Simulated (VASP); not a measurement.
# AlOs (R-3m) in VASP: notebook, part 2 of 2

VASP 6.6.1. The steps go on from the part before.

## Step 4: Single point, PBEsol

INCAR reads:

```
SYSTEM = AlOs
  PREC = Accurate
  ENCUT = 520
  EDIFF = 1E-6
  ISMEAR = 0
  SIGMA = 0.15
  LREAL = .False.
  LASPH = .True.
  NELM = 80
  ALGO = Fast
  ISIF = 2
  LWAVE = .False.
  LCHARG = .False.
  GGA = PS
  NBANDS = 12
```

KPOINTS reads:

```
Automatic mesh
0
Gamma
  18 18 18
  0 0 0
```

POSCAR reads:

```
AlOs
1.0
    3.0388712309      0.3653774794      0.3653774794
    0.3653774794      3.0388712309      0.3653774794
    0.3653774794      0.3653774794      3.0388712309
Al Os
1 1
Direct
    0.0000000000      0.0000000000      0.0000000000
    0.5000000000      0.5000000000      0.5000000000
```

Potentials or basis: VASP PAW PBE potentials, release 64 (Al, Os).

On the command line:

```
$ cat potpaw_PBE.64/Al/POTCAR potpaw_PBE.64/Os/POTCAR > POTCAR
$ mpirun -np 1 vasp_std > vasp.out
```

OUTCAR:

```text
SYSTEM = AlOs
   PREC = Accurate
   ENCUT = 520
   EDIFF = 1E-6
   ISMEAR = 0
   LREAL = .False.
   LASPH = .True.
   NELM = 80
   ISIF = 2
   GGA = PS

 ion  position               nearest neighbor table
   1  0.000  0.000  0.000-   2 2.44   2 2.44   2 2.44   2 2.44   2 2.44   2 2.44   2 3.26   2 3.26

   2  0.500  0.500  0.500-   1 2.44   1 2.44   1 2.44   1 2.44   1 2.44   1 2.44   1 3.26   1 3.26

  LATTYP: Found a trigonal (rhomboedric) cell.
 ALAT       =     3.0824892154
 COS(alpha) =     0.2477620922

  Lattice vectors:

 A1 = (   3.0388712309,   0.3653774794,   0.3653774794)
 A2 = (   0.3653774794,   3.0388712309,   0.3653774794)
[... 540 lines left out ...]
     10      19.5338      0.00000
     11      21.6688      0.00000
     12      23.3379      0.00000

 [... further k-points ...]
[... 5 lines left out ...]
  --------------------------------------------------------------------------------------
  -------------------------------------------------------------------------------------
  Total        3.0154012      3.0154012      3.0154012     -2.6088918     -2.6088918     -2.6088918
  in kB      179.3077483    179.3077483    179.3077483   -155.1350835   -155.1350835   -155.1350835
  external PRESSURE =     179.3077483 kB  Pullay stress =       0.0000000 kB

 VOLUME and BASIS-vectors are now :
 -----------------------------------------------------------------------------
  energy-cutoff  :      520.00
  volume of cell :       26.94
      direct lattice vectors                 reciprocal lattice vectors
     3.038871231  0.365377479  0.365377479     0.337787693 -0.036254700 -0.036254700
     0.365377479  3.038871231  0.365377479    -0.036254700  0.337787693 -0.036254700
     0.365377479  0.365377479  3.038871231    -0.036254700 -0.036254700  0.337787693

 POSITION                                       TOTAL-FORCE (eV/Angst)
 -----------------------------------------------------------------------------------
      0.00000      0.00000      0.00000        -0.000000      0.000000      0.000000
      1.88481      1.88481      1.88481         0.000000     -0.000000     -0.000000
 -----------------------------------------------------------------------------------
    total drift:                               -0.000000     -0.000000     -0.000000

  FREE ENERGIE OF THE ION-ELECTRON SYSTEM (eV)
  ---------------------------------------------------
  free  energy   TOTEN  =       -15.8308353694 eV

  energy  without entropy=      -15.8120985059  energy(sigma->0) =      -15.82146694
```

stdout:

```text
POSCAR found type information on POSCAR AlOs
 POSCAR found :  2 types and       2 ions
 scaLAPACK will be used
 -----------------------------------------------------------------------------
|                                                                             |
|                                                                             |
|     You enforced a specific xc type in the INCAR file but a different       |
|     I HOPE YOU KNOW WHAT YOU ARE DOING!                                     |
|                                                                             |
 -----------------------------------------------------------------------------

 LDA part: xc-table for (Slater+PW92), standard interpolation
 POSCAR, INCAR and KPOINTS ok, starting setup
 FFT: planning ... GRIDC
 FFT: planning ... GRID_SOFT
 FFT: planning ... GRID
 WAVECAR not read
 entering main loop
```

It took 3.7 min on 1 thread of Oxide Virtual Turin-like, shared host; peak memory 0.28 GiB.

Results:

* Free energy: -15.8308 eV
* Pressure: 17.9 GPa
* Band gap on the k mesh: zero (an odd number of electrons rules out a gap without spin polarisation)

Caveat: the cell stands under pressure; the PAW data sets were made with another functional, which shifts forces and pressure a little; spin-orbit coupling is left out, which moves the levels of the heavy elements.

## Step 5: Single point, PBEsol

INCAR reads:

```
SYSTEM = AlOs
ALGO     = Fast           ! electronic algorithm
EDIFF    = 1E-6           ! SCF threshold, eV
ENCUT    = 520            ! plane-wave cutoff, eV
GGA      = PS             ! functional
ISIF     = 2              ! what is computed and relaxed
ISMEAR   = 0              ! smearing method
LASPH    = .True.         ! aspherical terms in the spheres
LCHARG   = .False.        ! write CHGCAR
LREAL    = .False.        ! projectors in reciprocal space
LWAVE    = .False.        ! write WAVECAR
NBANDS   = 12             ! bands
NELM     = 60             ! most SCF steps
PREC     = Accurate       ! precision mode
SIGMA    = 0.15           ! smearing width, eV
```

KPOINTS reads:

```
k-points
0
Gamma
  18 18 18
  0 0 0
```

POSCAR reads:

```
AlOs
1.0
    3.0804953253     -0.4739223577     -0.4739223577
   -0.4739223577      3.0804953253     -0.4739223577
   -0.4739223577     -0.4739223577      3.0804953253
Al Os
1 1
Direct
    0.0000000000      0.0000000000      0.0000000000
    0.5000000000      0.5000000000      0.5000000000
```

Potentials or basis: VASP PAW PBE potentials, release 64 (Al, Os).

On the command line:

```
$ cat potpaw_PBE.64/Al/POTCAR potpaw_PBE.64/Os/POTCAR > POTCAR
$ mpirun -np 1 vasp_std > vasp.out
```

OUTCAR:

```text
SYSTEM = AlOs
   EDIFF = 1E-6
   ENCUT = 520
   GGA = PS
   ISIF = 2
   ISMEAR = 0
   LASPH = .True.
   LREAL = .False.
   NELM = 60
   PREC = Accurate

 ion  position               nearest neighbor table
   1  0.000  0.000  0.000-   2 1.85   2 1.85   2 2.97   2 2.97   2 2.97   2 2.97   2 2.97   2 2.97

   2  0.500  0.500  0.500-   1 1.85   1 1.85   1 2.97   1 2.97   1 2.97   1 2.97   1 2.97   1 2.97

  LATTYP: Found a trigonal (rhomboedric) cell.
 ALAT       =     3.1525634413
 COS(alpha) =    -0.2711864407

  Lattice vectors:

 A1 = (   3.0804953253,  -0.4739223577,  -0.4739223577)
 A2 = (  -0.4739223577,   3.0804953253,  -0.4739223577)
 A3 = (  -0.4739223577,  -0.4739223577,   3.0804953253)

Analysis of symmetry for initial positions (statically):
=====================================================================
 Subroutine PRICEL returns:
 Original cell was already a primitive cell.

 Routine SETGRP: Setting up the symmetry group for a
 trigonal (rhombohedral) supercell.

 Subroutine GETGRP returns: Found 12 space group operations
 (whereof 12 operations were pure point group operations)
 out of a pool of 12 trial point group operations.

The static configuration has the point symmetry D_3d.

Analysis of symmetry for dynamics (positions and initial velocities):
=====================================================================
 Subroutine PRICEL returns:
 Original cell was already a primitive cell.

 Routine SETGRP: Setting up the symmetry group for a
 trigonal (rhombohedral) supercell.

 Subroutine GETGRP returns: Found 12 space group operations
 (whereof 12 operations were pure point group operations)
 out of a pool of 12 trial point group operations.

The dynamic configuration has the point symmetry D_3d.

 Subroutine INISYM returns: Found 12 space group operations
 (whereof 12 operations are pure point group operations),
 and found     1 'primitive' translations

----------------------------------------------------------------------------------------

[... 123 lines left out ...]
 non-spin polarized calculation
 RMM-DIIS sequential band-by-band and
 Gauss-broadening in eV      SIGMA  =   0.15
  energy-cutoff  :      520.00
  volume of cell :       26.94
 maximum number of plane-waves:       742
   NGX = 11   NGY = 11   NGZ = 11

 number of electron      11.0000000 magnetization

 Free energy of the ion-electron system (eV)
  ---------------------------------------------------
  ext. energy  EPLUGINS =         0.00000000
  ---------------------------------------------------
  free energy    TOTEN  =        -8.70162605 eV

  energy without entropy =       -8.69077678  energy(sigma->0) =       -8.69620142

 E-fermi :   8.6510     XC(G=0): -12.4954

 val. band max:        8.6427636827   @ k =  -0.3889   0.3889   0.3889
 cond. band min:       8.6543583976   @ k =  -0.3333   0.1667   0.1111
 fundamental gap:      0.0115947148
 Fermi energy:         8.6509507831

 k-point     1 :       0.0000    0.0000    0.0000
  band No.  band energies     occupation
      1      -1.8115      2.00000
      2       4.9054      2.00000
      3       4.9055      2.00000
      4       5.5964      2.00000
      5       8.0445      2.00000
      6       8.0445      2.00000
      7      15.6101      0.00000
      8      15.6101      0.00000
      9      18.1320      0.00000
     10      21.7384      0.00000
     11      22.1959      0.00000
     12      22.1959      0.00000
[... 331 lines left out ...]
 k-point    24 :      -0.2222    0.0556    0.0000
  band No.  band energies     occupation
      1      -0.8288      2.00000
      2       4.5320      2.00000
      3       5.0788      2.00000
      4       5.9175      2.00000
      5       7.6200      2.00000
      6       8.1983      1.99998
      7      14.0096      0.00000
      8      16.5875      0.00000
      9      17.8274      0.00000
     10      18.5806      0.00000
     11      21.0527      0.00000
     12      23.2865      0.00000

 [... further k-points ...]

------------------------ aborting loop because EDIFF is reached ----------------------------------------

  FORCE on cell =-STRESS in cart. coord.  units (eV):
  Direction    XX          YY          ZZ          XY          YZ          ZX
  --------------------------------------------------------------------------------------
  -------------------------------------------------------------------------------------
  Total       15.6035625     15.6035625     15.6035625     20.7245657     20.7245657     20.7245657
  in kB      927.8498782    927.8498782    927.8498782   1232.3650906   1232.3650906   1232.3650906
  external PRESSURE =     927.8498782 kB  Pullay stress =       0.0000000 kB

 VOLUME and BASIS-vectors are now :
 -----------------------------------------------------------------------------
  energy-cutoff  :      520.00
  volume of cell :       26.94
      direct lattice vectors                 reciprocal lattice vectors
     3.080495325 -0.473922358 -0.473922358     0.343860044  0.062520008  0.062520008
    -0.473922358  3.080495325 -0.473922358     0.062520008  0.343860044  0.062520008
    -0.473922358 -0.473922358  3.080495325     0.062520008  0.062520008  0.343860044

 POSITION                                       TOTAL-FORCE (eV/Angst)
 -----------------------------------------------------------------------------------
      0.00000      0.00000      0.00000         0.000000      0.000000      0.000000
      1.06633      1.06633      1.06633        -0.000000     -0.000000      0.000000
 -----------------------------------------------------------------------------------
    total drift:                                0.000000     -0.000000     -0.000000

  FREE ENERGIE OF THE ION-ELECTRON SYSTEM (eV)
  ---------------------------------------------------
  free  energy   TOTEN  =        -8.7016260520 eV

  energy  without entropy=       -8.6907767813  energy(sigma->0) =       -8.69620142
```

OSZICAR:

```text
N       E                     dE             d eps       ncg     rms          rms(c)
DAV:   1     0.515703202171E+02    0.51570E+02   -0.45854E+03 14096   0.746E+02
DAV:   2    -0.664660263717E+01   -0.58217E+02   -0.51996E+02 14836   0.211E+02
DAV:   3    -0.922217007847E+01   -0.25756E+01   -0.25336E+01 17408   0.394E+01
DAV:   4    -0.924517952216E+01   -0.23009E-01   -0.22996E-01 15936   0.436E+00
DAV:   5    -0.924560241273E+01   -0.42289E-03   -0.42288E-03 17312   0.583E-01    0.100E+01
RMM:   6    -0.884394536267E+01    0.40166E+00   -0.10881E-01 14075   0.245E+00    0.539E+00
RMM:   7    -0.870466930675E+01    0.13928E+00   -0.97506E-02 14965   0.249E+00    0.165E+00
RMM:   8    -0.870257185844E+01    0.20974E-02   -0.11289E-02 15903   0.914E-01    0.367E-01
RMM:   9    -0.870164707700E+01    0.92478E-03   -0.15953E-03 15388   0.363E-01    0.314E-01
RMM:  10    -0.870162286746E+01    0.24210E-04   -0.42816E-04 16661   0.198E-01    0.117E-01
RMM:  11    -0.870162892098E+01   -0.60535E-05   -0.10429E-04 18482   0.843E-02    0.270E-02
RMM:  12    -0.870162588484E+01    0.30361E-05   -0.10479E-05 16134   0.254E-02    0.564E-03
RMM:  13    -0.870162605195E+01   -0.16711E-06   -0.19000E-06 11515   0.124E-02
   1 F= -.87016261E+01 E0= -.86962014E+01  d E =-.108493E-01
```

It took 3.5 min on 1 thread of Oxide Virtual Turin-like, shared host; peak memory 0.28 GiB.

What came out:

```yaml
Free_energy: -8.7016 eV
Pressure: 92.8 GPa
Band_gap_on_the_k_mesh: zero (an odd number of electrons rules out a gap without spin polarisation)
```

Levels at points of the mesh, in eV from the Fermi level:
```tsv
k point	band 4	band 5	band 6	band 7	band 8	band 9
(0.00, 0.00, 0.00)	-3.05	-0.61	-0.61	6.96	6.96	9.48
(0.50, 0.00, 0.00)	-2.93	-0.53	-0.52	2.21	5.98	8.83
(0.50, 0.50, 0.00)	-2.51	-1.77	1.38	3.05	3.47	7.27
(0.50, 0.50, 0.50)	1.03	1.03	1.68	2.17	2.17	5.04
```

Caveat: atoms lie so close that the PAW spheres overlap strongly, which falsifies energies and pressures; the cell stands under pressure; the PAW data sets were made with another functional, which shifts forces and pressure a little; spin-orbit coupling is left out, which moves the levels of the heavy elements.

## Step 6: Overview

| cell | further INCAR settings | gap on the mesh (eV) | pressure (GPa) |
| --- | --- | --- | --- |
| a = 3.271 Å, angles 109.5°, 2 atoms | ALGO = Fast; EDIFF = 1e-07; NBANDS = 12 | none | 180.2 |
| a = 3.070 Å, angles 101.4°, 2 atoms | ALGO = Fast; EDIFF = 1e-06; NBANDS = 12 | none | 38.1 |
| a = 3.082 Å, angles 75.7°, 2 atoms | ALGO = Fast; EDIFF = 1e-06; NBANDS = 12 | none | 17.9 |
| a = 3.153 Å, angles 105.7°, 2 atoms | ALGO = Fast; EDIFF = 1e-06; NBANDS = 12 | none | 92.8 |

Alike in all rows: task single point; level PBEsol; potentials or basis VASP PAW PBE potentials, release 64 (Al, Os); no spin polarisation; k mesh 18 × 18 × 18; cutoff (eV) 520; smearing gaussian 0.15 eV.

Caveats: the cell stands under pressure; the PAW data sets were made with another functional, which shifts forces and pressure a little; spin-orbit coupling is left out, which moves the levels of the heavy elements; atoms lie so close that the PAW spheres overlap strongly, which falsifies energies and pressures (at least some runs).

Absolute energies hang on the potentials; compare differences alone.
